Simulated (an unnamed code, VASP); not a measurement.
# V (monovacancy in V): VASP beside the unnamed code, part 2 of 2

Aim: how closely do two programs agree when they are given the same cell, functional and k mesh? The unnamed-code run is a path of several images between two structures; VASP solves one of them, and the two are compared there.

VASP 6.6.1 and the unnamed code.

So far: The starting structure; the unnamed code: path of images, PBE.

### Step 3. VASP: single point, PBE

Level of this step: PBE, no spin polarisation; plane waves and PAW (V_sv) (VASP).

The same cell, functional, mesh and smearing now go to VASP, with its own data sets.

Lines of VASP's logs that name or quote its potential files are left out.

Contents of INCAR:

```
SYSTEM = V
PREC = Accurate
ENCUT = 400
EDIFF = 1E-06
NELM = 120
ISMEAR = 1
SIGMA = 0.1
LREAL = Auto
ALGO = Normal
GGA = PE
NBANDS = 400
LASPH = .TRUE.
LORBIT = 11
LWAVE = .FALSE.
LCHARG = .FALSE.
ISIF = 2
GGA_COMPAT = .FALSE.
KPAR = 8
```

Contents of POSCAR:

```
V
1.0
    8.9886933758      0.0000000000      0.0000000000
    0.0000000000      8.9886933758      0.0000000000
    0.0000000000      0.0000000000      8.9886933758
V
53
Direct
    0.0003357551      0.0003357551      0.0003357551
    0.1777640457      0.1777640457      0.1777640457
    0.0019878306      0.0019878306      0.3333333750
    0.1777640457      0.1777640457      0.4889027043
    0.0003357551      0.0003357551      0.6663309949
    0.1644423653      0.1644423653      0.8333333750
    0.0019878306      0.3333333750      0.0019878306
    0.1777640457      0.4889027043      0.1777640457
    0.9909768309      0.3333333750      0.3333333750
    0.1777640457      0.4889027043      0.4889027043
    0.0019878306      0.3333333750      0.6646789194
    0.1644423653      0.5022243847      0.8333333750
    0.0003357551      0.6663309949      0.0003357551
    0.1644423653      0.8333333750      0.1644423653
    0.0019878306      0.6646789194      0.3333333750
    0.1644423653      0.8333333750      0.5022243847
    0.0003357551      0.6663309949      0.6663309949
    0.1662733878      0.8333333750      0.8333333750
    0.3333333750      0.0019878306      0.0019878306
    0.4889027043      0.1777640457      0.1777640457
    0.3333333750      0.9909768309      0.3333333750
    0.4889027043      0.1777640457      0.4889027043
    0.3333333750      0.0019878306      0.6646789194
    0.5022243847      0.1644423653      0.8333333750
    0.3333333750      0.3333333750      0.9909768309
    0.4889027043      0.4889027043      0.1777640457
    0.4889027043      0.4889027043      0.4889027043
    0.3333333750      0.3333333750      0.6756899191
    0.5022243847      0.5022243847      0.8333333750
    0.3333333750      0.6646789194      0.0019878306
    0.5022243847      0.8333333750      0.1644423653
    0.3333333750      0.6756899191      0.3333333750
    0.5022243847      0.8333333750      0.5022243847
    0.3333333750      0.6646789194      0.6646789194
    0.5003933622      0.8333333750      0.8333333750
    0.6663309949      0.0003357551      0.0003357551
    0.8333333750      0.1644423653      0.1644423653
    0.6646789194      0.0019878306      0.3333333750
    0.8333333750      0.1644423653      0.5022243847
    0.6663309949      0.0003357551      0.6663309949
    0.8333333750      0.1662733878      0.8333333750
    0.6646789194      0.3333333750      0.0019878306
    0.8333333750      0.5022243847      0.1644423653
    0.6756899191      0.3333333750      0.3333333750
    0.8333333750      0.5022243847      0.5022243847
    0.6646789194      0.3333333750      0.6646789194
    0.8333333750      0.5003933622      0.8333333750
    0.6663309949      0.6663309949      0.0003357551
    0.8333333750      0.8333333750      0.1662733878
    0.6646789194      0.6646789194      0.3333333750
    0.8333333750      0.8333333750      0.5003933622
    0.6663309949      0.6663309949      0.6663309949
    0.8333333750      0.8333333750      0.8333333750
```

Contents of KPOINTS:

```
Automatic mesh
0
Gamma
3 3 3
0 0 0
```

The projector-augmented-wave data sets are V_sv (PBE family, release 64).

Started as:

```console
$ mpirun -np 8 vasp_std
```

Numbers of over 12 decimals in the logs are rounded to 6 here.

What it wrote:

```text
[banner, memory and clock lines left out]
running    8 mpi-ranks, on    1 nodes
[...]
|                                                                             |
|           W    W    AA    RRRRR   N    N  II  N    N   GGGG   !!!           |
|           W    W   A  A   R    R  NN   N  II  NN   N  G    G  !!!           |
|           W    W  A    A  R    R  N N  N  II  N N  N  G       !!!           |
|           W WW W  AAAAAA  RRRRR   N  N N  II  N  N N  G  GGG   !            |
|           WW  WW  A    A  R   R   N   NN  II  N   NN  G    G                |
|           W    W  A    A  R    R  N    N  II  N    N   GGGG   !!!           |
|                                                                             |
|     For optimal performance we recommend to set                             |
|       NCORE = 2 up to number-of-cores-per-socket                            |
|     NCORE specifies how many cores store one orbital (NPAR=cpu/NCORE).      |
|     This setting can greatly improve the performance of VASP for DFT.       |
|     The default, NCORE=1 might be grossly inefficient on modern             |
|     multi-core architectures or massively parallel machines. Do your        |
|     Unfortunately you need to use the default for GW and RPA                |
|     calculations (for HF NCORE is supported but not extensively tested      |
|     yet).                                                                   |
|                                                                             |

 LDA part: xc-table for (Slater+PW92), standard interpolation
 POSCAR, INCAR and KPOINTS ok, starting setup
[...]
entering main loop
       N       E                     dE             d eps       ncg     rms          rms(c)
DAV:   1     0.108902353638E+05    0.10890E+05   -0.35426E+05  3264   0.170E+03
DAV:   2     0.201156065514E+03   -0.10689E+05   -0.10506E+05  3200   0.647E+02
DAV:   3    -0.508600858193E+03   -0.70976E+03   -0.67964E+03  4376   0.176E+02
DAV:   4    -0.547915530798E+03   -0.39315E+02   -0.37524E+02  4064   0.326E+01
[...]
DAV:  21    -0.473868240849E+03    0.34195E-04   -0.11096E-04  4160   0.260E-02    0.215E-02
DAV:  22    -0.473868239828E+03    0.10209E-05   -0.95986E-06  3720   0.792E-03    0.110E-02
DAV:  23    -0.473868240353E+03   -0.52500E-06   -0.13831E-06  2344   0.370E-03
   1 F= -.47386824E+03 E0= -.47386404E+03  d E =-.125979E-01
```

Parts of OUTCAR (step 3):

```text
  Total      -14.2271230    -14.2271230    -14.2271230      0.0000000      0.0000000      0.0000000
  in kB      -31.3861446    -31.3861446    -31.3861446      0.0000000      0.0000000      0.0000000
  external PRESSURE =     -31.3861446 kB  Pullay stress =       0.0000000 kB

 POSITION                                       TOTAL-FORCE (eV/Angst)
 -----------------------------------------------------------------------------------
      0.00302      0.00302      0.00302         0.000858      0.000858      0.000858
      1.59787      1.59787      1.59787        -0.002552     -0.002552     -0.002552
      0.01787      0.01787      2.99623         0.008045      0.008045      0.000000
      1.59787      1.59787      4.39460        -0.002552     -0.002552      0.002552
      0.00302      0.00302      5.98944         0.000858      0.000858     -0.000858
      1.47812      1.47812      7.49058        -0.004947     -0.004947      0.000000
      0.01787      2.99623      0.01787         0.008045      0.000000      0.008045
      1.59787      4.39460      1.59787        -0.002552      0.002552     -0.002552
      8.90759      2.99623      2.99623        -0.002454      0.000000      0.000000
      1.59787      4.39460      4.39460        -0.002552      0.002552      0.002552
      0.01787      2.99623      5.97459         0.008045      0.000000     -0.008045
      1.47812      4.51434      7.49058        -0.004947      0.004947      0.000000
      0.00302      5.98944      0.00302         0.000858     -0.000858      0.000858
      1.47812      7.49058      1.47812        -0.004947      0.000000     -0.004947
[...]
-----------------------------------------------------------------------------------
    total drift:                               -0.000000     -0.000000     -0.000000

  FREE ENERGIE OF THE ION-ELECTRON SYSTEM (eV)
  ---------------------------------------------------
  free  energy   TOTEN  =      -473.8682403527 eV

  energy  without entropy=     -473.8556424715  energy(sigma->0) =     -473.86404106

[... 3 further parts left out ...]
[key lines of the parts left out:]
E-fermi :   9.5567
```

This run has no spin polarisation, so a moment on V, if there is one, isn't seen. Its electron count is odd, so without a moment it is a metal by construction.

### Step 4. Side by side

Known differences besides the potentials themselves: the cutoff is 420 eV in the unnamed code and 400 eV in VASP (PREC = Accurate, projectors in real space). Total energies have different zeros and are not compared.

The largest component of a force difference here is 5 meV/Å.

### Step 5. What came out

| Quantity | Value |
| --- | --- |
| r.m.s. force difference (single point, PBE) | 2.7 meV/Å |

What this shows: The r.m.s. force difference is 2.7 meV/Å (single point, PBE), within the 12 meV/Å picked in this series as the mark of a large difference. How closely two codes agree says nothing of how well the functional describes the real material.

[Lines on the potential files, build, host, timing and source positions are cut from VASP's logs without a mark.]

[Logs are printed without paths, hosts, clocks, repeated set-up lines and the standing remarks that a program may print on its own settings, such as how far it seeks lower states.]

[Hosts, paths, dates, database ids (printed as entryN), source tags and the programs' standing remarks are cut or masked in the printed files.]

[VASP runs that did not converge can be left out without a line of their own.]
